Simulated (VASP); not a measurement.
Set up this calculation in VASP 6.6.1, as the native input.

| Quantity | Value |
| --- | --- |
| Task | single point |
| Functional | PBEsol |
| Dispersion | D4 |
| Potentials or basis | VASP PAW PBE potentials, release 64 (Sr_sv, C) |
| Cutoff | 520 eV |
| k mesh | 6 × 6 × 6 |
| Occupations | gaussian, width 0.01 eV |
| Spin | no spin polarisation |
| Dipole correction | no |
| Further INCAR settings | ALGO = Normal; EDIFF = 1e-06; NBANDS = 16 |

The structure of SrC2 lies in POSCAR:

```
SrC2
1.0
    2.5340015455      1.4630053136      2.3219363392
   -2.5340015455      1.4630053136      2.3219363392
    0.0000000000     -2.9260106272      2.3219363392
Sr C
1 2
Direct
    0.0000000000      0.0000000000      0.0000000000
    0.5915600000      0.5915600000      0.5915600000
    0.4084400000      0.4084400000      0.4084400000
```

The input as run:

INCAR

```
ALGO = Normal ; EDIFF = 1E-6
ENCUT = 520 ; GGA = PS
ISIF = 2 ; ISMEAR = 0
IVDW = 13 ; LASPH = True
LCHARG = False ; LREAL = False
LWAVE = False ; NBANDS = 16
NELM = 60 ; PREC = Accurate
SIGMA = 0.01
```

KPOINTS

```
k-points
0
Gamma
  6 6 6
```

Potentials or basis: VASP PAW PBE potentials, release 64 (Sr_sv, C).

The run is started by

```sh
$ cat potpaw_PBE.64/Sr_sv/POTCAR potpaw_PBE.64/C/POTCAR > POTCAR
$ mpirun -np 1 vasp_std > vasp.out
```

Results of the run:

```
Pressure                   : -4.9 GPa
Largest force              : 0.467 eV/Å
Band gap on the k mesh     : 1.70 eV (least direct gap 2.48 eV)
Dispersion energy per atom : -0.084 eV
```

Caveat: the PAW data sets were made with another functional, which shifts forces and pressure a little.

Run time: 17 s on 1 thread of Intel(R) Xeon(R) Platinum 8259CL CPU @ 2.50GHz (Skylake/Cascade Lake) (shared host), peak memory 0.17 GiB.
